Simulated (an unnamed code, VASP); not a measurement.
# Ru (Ruthenium): VASP beside the unnamed code, part 2 of 2

Wanted: the spread between two codes on one cell, functional and k mesh. The structure shown is the end of the unnamed-code relaxation below.

VASP 6.6.1 and the unnamed code.

So far. Step 3 (VASP: single point, LDA, pair 1): The run ends at a pressure of 50.75 GPa.

**6. VASP: single point, LDA, pair 2 (continued)**

Level of this step: LDA; plane waves and PAW (Ru_pv) (VASP).

Numbers of over 12 decimals in the logs are rounded to 6 here.

OUTCAR, selected parts (step 6):

```text
  Total        5.7487727      5.7487727      5.7620065      0.0000000      0.0000000      0.0000000
  in kB      382.5004735    382.5004735    383.3810015      0.0000000      0.0000000      0.0000000
  external PRESSURE =     382.7939828 kB  Pullay stress =       0.0000000 kB

 POSITION                                       TOTAL-FORCE (eV/Angst)
 -----------------------------------------------------------------------------------
      0.00000      1.50033      1.02936         0.000000      0.000000      0.000000
      1.29932      0.75017      3.08808        -0.000000     -0.000000      0.000000
 -----------------------------------------------------------------------------------
    total drift:                               -0.000000     -0.000000      0.000000

  FREE ENERGIE OF THE ION-ELECTRON SYSTEM (eV)
  ---------------------------------------------------
  free  energy   TOTEN  =       -21.1457918607 eV

  energy  without entropy=      -21.1464031414  energy(sigma->0) =      -21.14599562

[... 1 part as in an earlier step ...]

[... 2 further parts left out ...]
[key lines of the parts left out:]
E-fermi :  15.0428
```

The run ends at a pressure of 38.28 GPa.

**7. Side by side**

What differs besides the data sets and the points named for the pairs above, as far as they apply: the data sets hold 32 valence electrons in the unnamed code (on its PAW soft_1 files) and 28 in VASP. Total energies have different zeros and are not compared.

Both answers:

| quantity | unnamed code | VASP | difference |
| --- | --- | --- | --- |
| pressure (GPa) | 37.29 | 38.28 | -0.99 |

**8. The unnamed code: relaxation, LDA**

This run makes the geometry at which the two programs are then compared. The cell compared in this pair holds 24.60 Å³, against 24.08 Å³ for the pair before.

The structure compared here is the end of the unnamed-code relaxation.

The input, input.yaml:

```yaml
crystal:
  lattice:
    - [2.6187761546, 0.0, 0.0]
    - [-1.3093880773, 2.2679266767, 0.0]
    - [0.0, 0.0, 4.1425368523]
  atoms:
    - { symbol: Ru, position: [0.3333333333, 0.6666666667, 0.25] }
    - { symbol: Ru, position: [0.6666666667, 0.3333333333, 0.75] }
kpoints:
  mp_grid: { grid: [18, 18, 12] }
hamiltonian:
  xc: lda
  pseudopotentials: { kind: paw, paw: { folder: soft_1 }, xc_functional: pbe }
scf:
  occupations: { method: methfessel_paxton, width: 0.2 }
output:
  forces: true
  stress: true
  eigenvalues: true
relax:
  adjacent_minimum: "off"
  f_tol: 0.001
  max_steps: 60
  cell: { stress_tol: 0.01, fix: [volume] }
```

Launch:

```console
$ dft run input.yaml --threads 4 --pin off --max-ram 10240MiB --backend cpu --events-out ev --progress --plain --runs-dir out
```

Output:

```text
[...]
Crystal: 2 atoms, lattice volume = 24.603 Å³
Basis set: ecut = 420 eV, 487 PW (Γ)
Bands: 20, of which v1, the nominal top of the filled ones, is band 16 counted from 1 (15 counted from 0)
Symmetry: 24 space group operations
[...]
k-points: 259 of 3888
[...]
k-point 258: bands = [... 12 lower, 22.9163, 22.9163, 24.5688, 24.5688, 27.4064, 27.4064, 35.3442, 35.3442]
--- Relaxed structure (3 steps of the walk, 3 accepted, 1 SCFs on fresh bases) ---
[...]
cell:  # Å, volume = 24.6033 Å³
    - [2.618052, 0.0, 0]
    - [-1.309026, 2.267300, 0]
    - [0, 0, 4.144828]
  atoms:
    - { symbol: Ru, position: [0.333333, 0.666667, 0.25] }
    - { symbol: Ru, position: [0.666667, 0.333333, 0.750000] }
[key lines of the parts left out:]
SCF converged after 4 iterations
Free energy (F): -11516.542973 eV
Fermi energy:    25.979101 eV
P = ⅓ Tr σ = 26.3047 GPa (263.047 kbar)
```

Elapsed: 2.2 s, on 4 threads of AMD EPYC 9B45 (Zen 5), shared host; peak memory 0.47 GiB.

**9. VASP: single point, LDA, pair 3**

The same cell, functional (in two slightly different forms), mesh and smearing now go to VASP, with its own data sets.

The input, INCAR:

```
SYSTEM = Ru
PREC = Accurate
ENCUT = 500
EDIFF = 1E-06
NELM = 120
ISMEAR = 1
SIGMA = 0.2
LREAL = .FALSE.
ALGO = Normal
GGA = PW92
NBANDS = 20
LASPH = .TRUE.
LORBIT = 11
LWAVE = .FALSE.
LCHARG = .FALSE.
ISIF = 2
GGA_COMPAT = .FALSE.
KPAR = 2
```

The input, POSCAR:

```
Ru
1.0
    2.6180521879      0.0000000000      0.0000000000
   -1.3090260940      2.2672997032      0.0000000000
    0.0000000000      0.0000000000      4.1448282300
Ru
2
Direct
    0.3333333334      0.6666666668      0.2500000000
    0.6666666668      0.3333333334      0.7500000000
```

The input, KPOINTS:

```
Automatic mesh
0
Gamma
18 18 12
0 0 0
```

PAW data sets: Ru_pv (LDA family, release 64).

Launch:

```console
$ mpirun -np 2 vasp_std
```

Output:

```text
[... set-up lines as in an earlier step ...]
 entering main loop
       N       E                     dE             d eps       ncg     rms          rms(c)
DAV:   1     0.281630589076E+03    0.28163E+03   -0.17249E+04 10368   0.154E+03
DAV:   2    -0.165121392205E+02   -0.29814E+03   -0.28948E+03 10612   0.461E+02
DAV:   3    -0.225535547844E+02   -0.60414E+01   -0.60015E+01 11880   0.734E+01
DAV:   4    -0.226012697015E+02   -0.47715E-01   -0.47629E-01 12992   0.621E+00
[...]
DAV:  10    -0.212527304312E+02   -0.22673E-04   -0.70465E-05 11776   0.811E-02    0.191E-02
DAV:  11    -0.212527267064E+02    0.37248E-05   -0.21057E-05 11232   0.473E-02    0.351E-03
DAV:  12    -0.212527266817E+02    0.24751E-07   -0.23211E-07  6780   0.570E-03
   1 F= -.21252727E+02 E0= -.21252934E+02  d E =0.622800E-03
```

OUTCAR, selected parts (step 9):

```text
  Total        4.1676509      4.1676509      4.1797240     -0.0000000      0.0000000     -0.0000000
  in kB      271.3989402    271.3989402    272.1851435     -0.0000000      0.0000000     -0.0000000
  external PRESSURE =     271.6610080 kB  Pullay stress =       0.0000000 kB

 POSITION                                       TOTAL-FORCE (eV/Angst)
 -----------------------------------------------------------------------------------
     -0.00000      1.51153      1.03621        -0.000000      0.000000      0.000000
      1.30903      0.75577      3.10862         0.000000     -0.000000      0.000000
 -----------------------------------------------------------------------------------
    total drift:                               -0.000000     -0.000000      0.000000

  FREE ENERGIE OF THE ION-ELECTRON SYSTEM (eV)
  ---------------------------------------------------
  free  energy   TOTEN  =       -21.2527266817 eV

  energy  without entropy=      -21.2533494816  energy(sigma->0) =      -21.25293428

[... 1 part as in an earlier step ...]

[... 2 further parts left out ...]
[key lines of the parts left out:]
E-fermi :  14.6026
```

The run ends at a pressure of 27.17 GPa.

**10. Differences**

What differs besides the data sets and the points named for the pairs above, as far as they apply: the data sets hold 32 valence electrons in the unnamed code (on its PAW soft_1 files) and 28 in VASP. Total energies have different zeros and are not compared.

The two programs side by side:

| quantity | unnamed code | VASP | difference |
| --- | --- | --- | --- |
| pressure (GPa) | 26.30 | 27.17 | -0.86 |

**11. What came out**

```
difference in pressure (single point, LDA, pair 1) : -1.1 GPa
difference in pressure (single point, LDA, pair 2) : -0.99 GPa
difference in pressure (single point, LDA, pair 3) : -0.86 GPa
```

What this shows: The difference in pressure is -1.1 GPa (single point, LDA, pair 1), beyond the 1 GPa picked in this series as the mark of a large difference. The data sets hold unlike numbers of valence electrons (32 in the unnamed code and 28 in VASP), so part of the differences may come from the potentials. 5 further pairs of this series are not shown here. Such differences can come from data sets, numerical settings and the points named under the comparisons, not from the functional's error against experiment.

[Lines on the potential files, build, host, timing and source positions are cut from VASP's logs without a mark.]

[Logs are printed without paths, hosts, clocks, repeated set-up lines and the standing remarks that a program may print on its own settings, such as how far it seeks lower states.]

[Hosts, paths, dates, database ids (printed as entryN), source tags and the programs' standing remarks are cut or masked in the printed files.]

[VASP runs that did not converge can be left out without a line of their own.]
